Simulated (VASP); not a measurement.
# Ag3Au2 in VASP: a series of runs

One slab, Ag3Au2, is run at these levels: PBEsol, PBE+D4; tasks: relaxation of the atoms.

Everything below comes from runs of VASP 6.6.1. Logs are shortened: lines on timing, memory, paths and dates and some standing lists are left out, and cuts for length are marked.

## Step 1: The undisturbed slab

The cell holds a slab with vacuum, 5 atoms: a = 2.915 Å, b = 2.915 Å, c = 24.461 Å, α = 90.00°, β = 90.00°, γ = 120.00°.

## Step 2: Relaxation of the atoms, PBEsol (the (0 0 1) slab of AgAu, cut from the database cell, not relaxed)

File INCAR:

```
ALGO     = Normal         # electronic algorithm
DIPOL    = 0.5 0.5 0.500
EDIFF    = 1E-6           # SCF threshold, eV
EDIFFG   = -0.005         # ionic threshold
ENCUT    = 520            # plane-wave cutoff, eV
GGA      = PS             # functional
IBRION   = 2              # ionic algorithm
IDIPOL   = 3            
ISIF     = 2              # what is computed and relaxed
ISMEAR   = 0              # smearing method
LASPH    = T              # aspherical terms in the spheres
LCHARG   = F              # write CHGCAR
LDIPOL   = T            
LREAL    = F              # projectors in reciprocal space
LWAVE    = F              # write WAVECAR
NELM     = 60             # most SCF steps
NSW      = 40             # ionic steps
PREC     = Accurate       # precision mode
SIGMA    = 0.05           # smearing width, eV
```

File KPOINTS:

```
k-points
0
Gamma
  10 10 1
```

File POSCAR:

```
Ag3Au2
1.0
    2.9151757342      0.0000000000      0.0000000000
   -1.4575878671      2.5246162423      0.0000000000
    0.0000000000      0.0000000000     24.4612821566
Ag Au
3 2
Selective dynamics
Direct
    0.6666666667      0.3333333333      0.3066069862  F F F
    0.3333333334      0.6666666667      0.5000000000  T T T
    0.0000000000      0.0000000000      0.6933930138  T T T
    0.0000000000      0.0000000000      0.4033034931  F F F
    0.6666666667      0.3333333333      0.5966965069  T T T
```

Potentials or basis: VASP PAW PBE potentials, release 64 (Ag, Au).

The run is started by

```console
$ cat potpaw_PBE.64/Ag/POTCAR potpaw_PBE.64/Au/POTCAR > POTCAR
$ mpirun -np 1 vasp_std > vasp.out
```

OUTCAR:

```text
EDIFF = 1E-6
   EDIFFG = -0.005
   ENCUT = 520
   GGA = PS
   IBRION = 2
   ISIF = 2
   ISMEAR = 0
   LASPH = T
   LREAL = F
   NELM = 60
   NSW = 40
   PREC = Accurate

 ion  position               nearest neighbor table
   1  0.667  0.333  0.307-   4 2.90   4 2.90   4 2.90
   2  0.333  0.667  0.500-   5 2.90   4 2.90   4 2.90   4 2.90   5 2.90   5 2.90
   3  0.000  0.000  0.693-   5 2.90   5 2.90   5 2.90
   4  0.000  0.000  0.403-   1 2.90   2 2.90   1 2.90   2 2.90   1 2.90   2 2.90
   5  0.667  0.333  0.597-   2 2.90   3 2.90   3 2.90   3 2.90   2 2.90   2 2.90

  LATTYP: Found a hexagonal cell.
 ALAT       =     2.9151757342
 C/A-ratio  =     8.3910146032

  Lattice vectors:

 A1 = (   2.9151757342,   0.0000000000,   0.0000000000)
 A2 = (  -1.4575878671,   2.5246162423,   0.0000000000)
 A3 = (   0.0000000000,   0.0000000000,  24.4612821566)

Analysis of symmetry for initial positions (statically):
=====================================================================
 Subroutine PRICEL returns:
 Original cell was already a primitive cell.

 Routine SETGRP: Setting up the symmetry group for a
 hexagonal supercell.

 Subroutine GETGRP returns: Found 12 space group operations
 (whereof  6 operations were pure point group operations)
 out of a pool of 24 trial point group operations.

The static configuration has the point symmetry C_3v.
 The point group associated with its full space group is D_3d.

Analysis of symmetry for dynamics (positions and initial velocities):
=====================================================================
 Subroutine PRICEL returns:
 Original cell was already a primitive cell.

 Routine SETGRP: Setting up the symmetry group for a
 hexagonal supercell.

 Subroutine GETGRP returns: Found 12 space group operations
 (whereof  6 operations were pure point group operations)
 out of a pool of 24 trial point group operations.

The dynamic configuration has the point symmetry C_3v.
 The point group associated with its full space group is D_3d.

Analysis of constrained symmetry for selective dynamics:
=====================================================================
 Subroutine PRICEL returns:
 Original cell was already a primitive cell.

 Routine SETGRP: Setting up the symmetry group for a
 hexagonal supercell.

 Subroutine GETGRP returns: Found  6 space group operations
 (whereof  6 operations were pure point group operations)
 out of a pool of 24 trial point group operations.

The constrained configuration has the point symmetry C_3v.

 Subroutine INISYM returns: Found  6 space group operations
 (whereof  6 operations are pure point group operations),
 and found     1 'primitive' translations

----------------------------------------------------------------------------------------

                                     Primitive cell

  volume of cell :     180.0277

  direct lattice vectors                    reciprocal lattice vectors
     2.915175734  0.000000000  0.000000000     0.343032493  0.198049902  0.000000000
    -1.457587867  2.524616242  0.000000000     0.000000000  0.396099804  0.000000000
     0.000000000  0.000000000 24.461282157     0.000000000  0.000000000  0.040880931

  length of vectors
     2.915175734  2.915175734 24.461282157     0.396099804  0.396099804  0.040880931

  position of ions in fractional coordinates (direct lattice)
     0.666666667  0.333333333  0.306606986
     0.333333333  0.666666667  0.500000000
     0.000000000  0.000000000  0.693393014
     0.000000000  0.000000000  0.403303493
     0.666666667  0.333333333  0.596696507

  ion indices of the primitive-cell ions
   primitive index   ion index
                 1           1
                 2           2
                 3           3
                 4           4
                 5           5

----------------------------------------------------------------------------------------

 KPOINTS: k-points

Automatic generation of k-mesh.
 Grid dimensions read from file:
 generate k-points for:   10   10    1

 Generating k-lattice:

  Cartesian coordinates                     Fractional coordinates (reciprocal lattice)
     0.034303249  0.019804990  0.000000000     0.100000000 -0.000000000  0.000000000
     0.000000000  0.039609980  0.000000000     0.000000000  0.100000000  0.000000000
     0.000000000  0.000000000  0.040880931     0.000000000  0.000000000  1.000000000

  Length of vectors
     0.039609980  0.039609980  0.040880931

  Shift w.r.t. Gamma in fractional coordinates (k-lattice)
     0.000000000  0.000000000  0.000000000

 Subroutine IBZKPT returns following result:
 ===========================================

 Found     14 irreducible k-points:

 Following reciprocal coordinates:
            Coordinates               Weight
  0.000000  0.000000  0.000000      1.000000
  0.100000  0.000000  0.000000      6.000000
  0.200000  0.000000  0.000000      6.000000
  0.300000 -0.000000  0.000000      6.000000
  0.400000  0.000000  0.000000      6.000000
  0.500000 -0.000000  0.000000      3.000000
  0.100000  0.100000  0.000000      6.000000
  0.200000  0.100000  0.000000     12.000000
  0.300000  0.100000  0.000000     12.000000
  0.400000  0.100000  0.000000     12.000000
  0.200000  0.200000  0.000000      6.000000
  0.300000  0.200000  0.000000     12.000000
  0.400000  0.200000  0.000000      6.000000
  0.300000  0.300000  0.000000      6.000000
   k-points           NKPTS =     14   k-points in BZ     NKDIM =     14   number of bands    NBANDS=     33
   number of dos      NEDOS =    301   number of ions     NIONS =      5
   total plane-waves  NPLWV = 110592
   dimension x,y,z NGX =    24 NGY =   24 NGZ =  192
   dimension x,y,z NGXF=    48 NGYF=   48 NGZF=  384
   ions per type =               3   2
   NGX,Y,Z   is equivalent  to a cutoff of  13.69, 13.69, 13.05 a.u.
   NGXF,Y,Z  is equivalent  to a cutoff of  27.37, 27.37, 26.10 a.u.
 SYSTEM =  unknown system
   PREC   = accura    normal or accurate (medium, high low for compatibility)
   ISTART =      0    job   : 0-new  1-cont  2-samecut
   ICHARG =      2    charge: 1-file 2-atom 10-const
   ISPIN  =      1    spin polarized calculation?
   LNONCOLLINEAR =      F non collinear calculations
   LSORBIT =      F    spin-orbit coupling
   LASPH  =      T    aspherical Exc in radial PAW
   ENCUT  =  520.0 eV  38.22 Ry    6.18 a.u.   5.42  5.42 45.48*2*pi/ulx,y,z
   NELM   =     60;   NELMIN=  2; NELMDL= -5     # of ELM steps
   EDIFF  = 0.1E-05   stopping-criterion for ELM
   LREAL  =      F    real-space projection
   EDIFFG = -.5E-02   stopping-criterion for IOM
   NSW    =     40    number of steps for IOM
   IBRION =      2    ionic relax: 0-MD 1-quasi-New 2-CG
   NFREE  =      1    steps in history (QN), initial steepest desc. (CG)
   ISIF   =      2    stress and relaxation
   ISYM   =      2    0-nonsym 1-usesym 2-fastsym
   POTIM  = 0.5000    time-step for ionic-motion
   TEBEG  =    0.0;   TEEND  =   0.0 temperature during run
   PSTRESS=    0.0 pullay stress
   NELECT =      55.0000    total number of electrons
   NUPDOWN=      -1.0000    fix difference up-down
   EMIN   =  10.00;   EMAX   =-10.00  energy-range for DOS
[... 5 lines left out ...]
     AMIX     =   0.40;   BMIX     =  1.00
     AMIX_MAG =   1.60;   BMIX_MAG =  1.00
  volume/ion in A,a.u.               =      36.01       242.98
  Fermi-wavevector in a.u.,A,eV,Ry     =   1.102595  2.083602 16.540812  1.215715
  Thomas-Fermi vector in A             =   2.239040
   LORBIT       =      0    0 simple, 1 ext, 2 COOP (PROOUT), +10 PAW based schemes
   GGA     = PS    functional components
   LHFCALC =     F    Hartree Fock is set to
   AEXX    =    0.0000 exact exchange contribution
   IVDW    =     0    specifies the selected vdW correction
   LEPSILON=     F    determine dielectric tensor
   LRPA    =     F    only Hartree local field effects (RPA)
 conjugate gradient relaxation of ions
 non-spin polarized calculation
 Gauss-broadening in eV      SIGMA  =   0.05
  energy-cutoff  :      520.00
  volume of cell :      180.03
 maximum number of plane-waves:      4927
 NGX is ok and might be reduce to    24
   NGX = 11   NGY = 11   NGZ = 91

--------------------------------------- Ionic step        1  -------------------------------------------

 number of electron      55.0000002 magnetization

 Free energy of the ion-electron system (eV)
  ---------------------------------------------------
  ext. energy  EPLUGINS =         0.00000000
  ---------------------------------------------------
  free energy    TOTEN  =       -16.86187673 eV

  energy without entropy =      -16.85904910  energy(sigma->0) =      -16.86046291

------------------------ aborting loop because EDIFF is reached ----------------------------------------

  FORCE on cell =-STRESS in cart. coord.  units (eV):
  Direction    XX          YY          ZZ          XY          YZ          ZX
  --------------------------------------------------------------------------------------
  -------------------------------------------------------------------------------------
  Total       -3.9622113     -3.9622113     -2.0235214     -0.0000000      0.0000000      0.0000000
  in kB      -35.2621578    -35.2621578    -18.0085627     -0.0000000      0.0000000      0.0000000
  external PRESSURE =     -29.5109594 kB  Pullay stress =       0.0000000 kB
[... 98 lines left out ...]
  FREE ENERGIE OF THE ION-ELECTRON SYSTEM (eV)
  ---------------------------------------------------
  free  energy   TOTEN  =       -16.8681188079 eV

  energy  without entropy=      -16.8653045110  energy(sigma->0) =      -16.86671166

 vacuum level on the upper side and lower side of the slab       (xc-potential included)        -0.021         0.003

 dipolmoment           0.000000      0.000000      0.001118 electrons x Angstroem

[... ionic steps 4 to 17 ...]

--------------------------------------- Ionic step       18  -------------------------------------------

 number of electron      55.0000006 magnetization

------------------------ aborting loop because EDIFF is reached ----------------------------------------

  FORCE on cell =-STRESS in cart. coord.  units (eV):
  Direction    XX          YY          ZZ          XY          YZ          ZX
  --------------------------------------------------------------------------------------
  -------------------------------------------------------------------------------------
  Total       -3.2113960     -3.2113960     -0.3357641     -0.0000000      0.0000000      0.0000000
  in kB      -28.5801906    -28.5801906     -2.9881715     -0.0000000      0.0000000      0.0000000
  external PRESSURE =     -20.0495176 kB  Pullay stress =       0.0000000 kB
[... 63 lines left out ...]
  energy  without entropy=      -16.8821781667  energy(sigma->0) =      -16.88367569

--------------------------------------- Ionic step       20  -------------------------------------------

 number of electron      55.0000006 magnetization

 dipolmoment           0.000000      0.000000     -0.000848 electrons x Angstroem

 Free energy of the ion-electron system (eV)
  ---------------------------------------------------
  ext. energy  EPLUGINS =         0.00000000
  ---------------------------------------------------
  free energy    TOTEN  =       -16.88517540 eV

  energy without entropy =      -16.88217282  energy(sigma->0) =      -16.88367411

 E-fermi :   1.4684     XC(G=0):  -6.6484

 val. band max:        1.4612583218   @ k =   0.3000  -0.0000   0.0000
 cond. band min:       1.6299492178   @ k =   0.3000   0.2000   0.0000
 fundamental gap:      0.1686908959
 Fermi energy:         1.4684417837

 k-point     1 :       0.0000    0.0000    0.0000
  band No.  band energies     occupation
      1      -7.1782      2.00000
      2      -6.5928      2.00000
      3      -4.9758      2.00000
      4      -4.5756      2.00000
      5      -4.4706      2.00000
      6      -3.0917      2.00000
[... 493 lines left out ...]
     32       6.5002      0.00000
     33       6.7503      0.00000

------------------------ aborting loop because EDIFF is reached ----------------------------------------

 vacuum level on the upper side and lower side of the slab       (xc-potential included)        -0.087        -0.069

  FORCE on cell =-STRESS in cart. coord.  units (eV):
  Direction    XX          YY          ZZ          XY          YZ          ZX
  --------------------------------------------------------------------------------------
  -------------------------------------------------------------------------------------
  Total       -3.2164414     -3.2164414     -0.3457938      0.0000000      0.0000000      0.0000000
  in kB      -28.6250927    -28.6250927     -3.0774319      0.0000000      0.0000000      0.0000000
  external PRESSURE =     -20.1092057 kB  Pullay stress =       0.0000000 kB

 VOLUME and BASIS-vectors are now :
 -----------------------------------------------------------------------------
  energy-cutoff  :      520.00
  volume of cell :      180.03
      direct lattice vectors                 reciprocal lattice vectors
     2.915175734  0.000000000  0.000000000     0.343032493  0.198049902  0.000000000
    -1.457587867  2.524616242  0.000000000     0.000000000  0.396099804  0.000000000
     0.000000000  0.000000000 24.461282157     0.000000000  0.000000000  0.040880931
[... 11 lines left out ...]
  FREE ENERGIE OF THE ION-ELECTRON SYSTEM (eV)
  ---------------------------------------------------
  free  energy   TOTEN  =       -16.8851754016 eV

  energy  without entropy=      -16.8821728192  energy(sigma->0) =      -16.88367411

 reached required accuracy - stopping structural energy minimisation

 vacuum level on the upper side and lower side of the slab         6.264         6.283
```

Wall time 11 min (1 thread of Intel Xeon Platinum 8559C (Emerald Rapids), shared host); peak memory 0.37 GiB.

What came out:

| Property | Result |
| --- | --- |
| Free energy | -16.8852 eV |
| Energy gained by relaxing | 4.7 meV/atom |
| Ionic steps | 20 |
| Band gap on the k mesh | none (metal or under the smearing width) |

Step by step:
```csv
step,energy change (eV),largest force (eV/Å),pressure (GPa)
1,0.0000,0.1403,-2.95
2,-0.0018,0.1401,-2.92
3,-0.0062,0.1392,-2.82
4,-0.0105,0.2402,-2.60
5,-0.0122,0.2238,-2.56
6,-0.0164,0.1753,-2.45
7,-0.0215,0.1258,-2.22
8,-0.0167,0.2591,-1.69
9,-0.0223,0.1254,-2.09
10,-0.0223,0.1255,-2.08
11,-0.0229,0.1242,-2.05
12,-0.0232,0.1232,-2.00
13,-0.0233,0.1242,-1.99
14,-0.0233,0.1254,-1.98
15,-0.0233,0.1266,-1.99
16,-0.0233,0.1283,-2.00
17,-0.0233,0.1284,-2.01
18,-0.0233,0.1287,-2.00
19,-0.0233,0.1287,-2.01
20,-0.0233,0.1262,-2.01
```

Final structure:
```cif
data_structure
_symmetry_space_group_name_H-M 'P 1'
_symmetry_Int_Tables_number 1
_cell_length_a 2.9152
_cell_length_b 2.9152
_cell_length_c 24.4613
_cell_angle_alpha 90.000
_cell_angle_beta 90.000
_cell_angle_gamma 120.000
_cell_volume 180.03
loop_
_atom_site_label
_atom_site_type_symbol
_atom_site_fract_x
_atom_site_fract_y
_atom_site_fract_z
_atom_site_occupancy
Ag1 Ag 0.66667 0.33333 0.30661 1
Ag2 Ag 0.33333 0.66667 0.49716 1
Ag3 Ag 0.00000 0.00000 0.68603 1
Au1 Au 0.00000 0.00000 0.40330 1
Au2 Au 0.66667 0.33333 0.59098 1
```

Caveat: the PAW data sets were made with another functional, which shifts forces and pressure a little. The run has no spin-orbit coupling, so splittings on Au are missing.

## Step 3: Relaxation of the atoms, PBE+D4 (the (0 0 1) slab of AgAu, cut from the database cell, not relaxed)

File INCAR:

```
SYSTEM = Ag3Au2
PREC = Accurate
ENCUT = 520
EDIFF = 1E-7
ISMEAR = 0
SIGMA = 0.05
LREAL = .FALSE.
LASPH = .TRUE.
NELM = 60
ALGO = Fast
ISIF = 2
LWAVE = .FALSE.
LCHARG = .FALSE.
LDIPOL = .TRUE.
IDIPOL = 3
DIPOL = 0.5 0.5 0.500
GGA = PE
IVDW = 13
IBRION = 2
NSW = 60
EDIFFG = -0.005
```

File KPOINTS:

```
Automatic mesh
0
G
  10 10 1
  0 0 0
```

POSCAR is that of step 2.

Potentials or basis: VASP PAW PBE potentials, release 64 (Ag, Au).

The run is started by

```console
$ cat potpaw_PBE.64/Ag/POTCAR potpaw_PBE.64/Au/POTCAR > POTCAR
$ mpirun -np 1 vasp_std > vasp.out
```

Run time: 16 min. Hardware: 1 thread of Intel Xeon Platinum 8559C (Emerald Rapids), shared host; peak memory 0.39 GiB.

The run converged. Its results:

| Quantity | Value |
| --- | --- |
| Free energy | -16.5474 eV |
| Energy gained by relaxing | 1.5 meV/atom |
| Ionic steps | 13 |
| Band gap on the k mesh | none (metal or under the smearing width) |
| Dispersion energy per atom | -0.516 eV |

The path:
| step | energy change (eV) | largest force (eV/Å) | pressure (GPa) |
| --- | --- | --- | --- |
| 1 | 0.0000 | 0.2173 | -1.56 |
| 2 | -0.0020 | 0.2180 | -1.57 |
| 3 | -0.0030 | 0.2187 | -1.58 |
| 4 | -0.0029 | 0.2198 | -1.58 |
| 5 | -0.0033 | 0.2194 | -1.58 |
| 6 | -0.0040 | 0.1949 | -1.57 |
| 7 | -0.0051 | 0.1217 | -1.54 |
| 8 | -0.0057 | 0.1162 | -1.50 |
| 9 | -0.0070 | 0.0984 | -1.39 |
| 10 | -0.0073 | 0.0698 | -1.15 |
| 11 | -0.0076 | 0.0796 | -1.27 |
| 12 | -0.0075 | 0.0668 | -1.24 |
| 13 | -0.0076 | 0.0698 | -1.26 |

Final structure:
```cif
data_structure
_symmetry_space_group_name_H-M 'P 1'
_symmetry_Int_Tables_number 1
_cell_length_a 2.9152
_cell_length_b 2.9152
_cell_length_c 24.4613
_cell_angle_alpha 90.000
_cell_angle_beta 90.000
_cell_angle_gamma 120.000
_cell_volume 180.03
loop_
_atom_site_label
_atom_site_type_symbol
_atom_site_fract_x
_atom_site_fract_y
_atom_site_fract_z
_atom_site_occupancy
Ag1 Ag 0.66667 0.33333 0.30661 1
Ag2 Ag 0.33333 0.66667 0.49839 1
Ag3 Ag 0.00000 0.00000 0.69110 1
Au1 Au 0.00000 0.00000 0.40330 1
Au2 Au 0.66667 0.33333 0.59350 1
```

Levels at points of the mesh, in eV from the Fermi level:
| k point | band 25 | band 26 | band 27 | band 28 | band 29 | band 30 | band 31 | band 32 |
| --- | --- | --- | --- | --- | --- | --- | --- | --- |
| (0.00, 0.00, 0.00) | -2.74 | -2.63 | -2.63 | -2.33 | -2.33 | -0.60 | 0.31 | 4.19 |
| (0.50, 0.00, 0.00) | -1.77 | -0.08 | 0.63 | 1.32 | 1.52 | 1.59 | 3.63 | 4.50 |
